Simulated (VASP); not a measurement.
Input of a VASP 6.6.1 run:

The input INCAR:

```
SYSTEM = AlH3
  ALGO = Fast
  EDIFF = 1E-6
  ENCUT = 520
  GGA = PE
  ISIF = 2
  ISMEAR = -1
  LASPH = .True.
  LCHARG = .False.
  LREAL = .False.
  LWAVE = .False.
  NBANDS = 16
  NELM = 80
  PREC = Accurate
  SIGMA = 0.05
```

The input KPOINTS:

```
k-points
0
Gamma
  4 4 4
  0 0 0
```

POSCAR

```
AlH3
1.0
    2.2060861200      3.8210532500      0.0000001600
   -2.2060861200      3.8210532500      0.0000001600
    0.0000000000     -2.5473690000      3.9017408900
Al H
2 6
Direct
    0.0034981288     -0.0044897733     -0.0019868054
    0.4972539812      0.5034699670      0.5020189436
    0.9090935836      0.5919065103      0.7578734322
    0.2730168212      0.8751415469      0.7453385292
    0.6154421022      0.2322784567      0.7580462024
    0.1219788943      0.3917834113      0.2518265424
    0.7029685481      0.1285843531      0.1987112647
    0.3573677457      0.8076071951      0.2873483517
```

Potentials or basis: VASP PAW PBE potentials, release 64 (Al, H).

Command:

```sh
$ cat potpaw_PBE.64/Al/POTCAR potpaw_PBE.64/H/POTCAR > POTCAR
$ mpirun -np 1 vasp_std > vasp.out
```

Task: Estimate the largest force.

Result: 1.063 eV/Å.

Task: Predict the pressure.

Result: 1.9 GPa.

Forces on the atoms (eV/Å):
```
Al   0.020  0.313 -0.192
Al   0.893  0.118 -0.136
H   -0.128 -0.057 -0.192
H   -0.720 -0.381  0.682
H   -0.387  0.541 -0.578
H   -0.117 -0.351 -0.268
H   -0.125 -0.159  0.626
H    0.564 -0.022  0.058
```

Caveat: the k mesh is coarse (spacing up to 0.43 Å⁻¹), so the values aren't converged; forces of over 1 eV/Å show positions far from the minimum, so gaps and moduli don't describe the material at rest.

The PBE single point behind this (8 atoms in its input) needed 26 s (wall time) on one MPI rank of AMD EPYC 9R45 (Zen 5). The host was shared with other jobs.
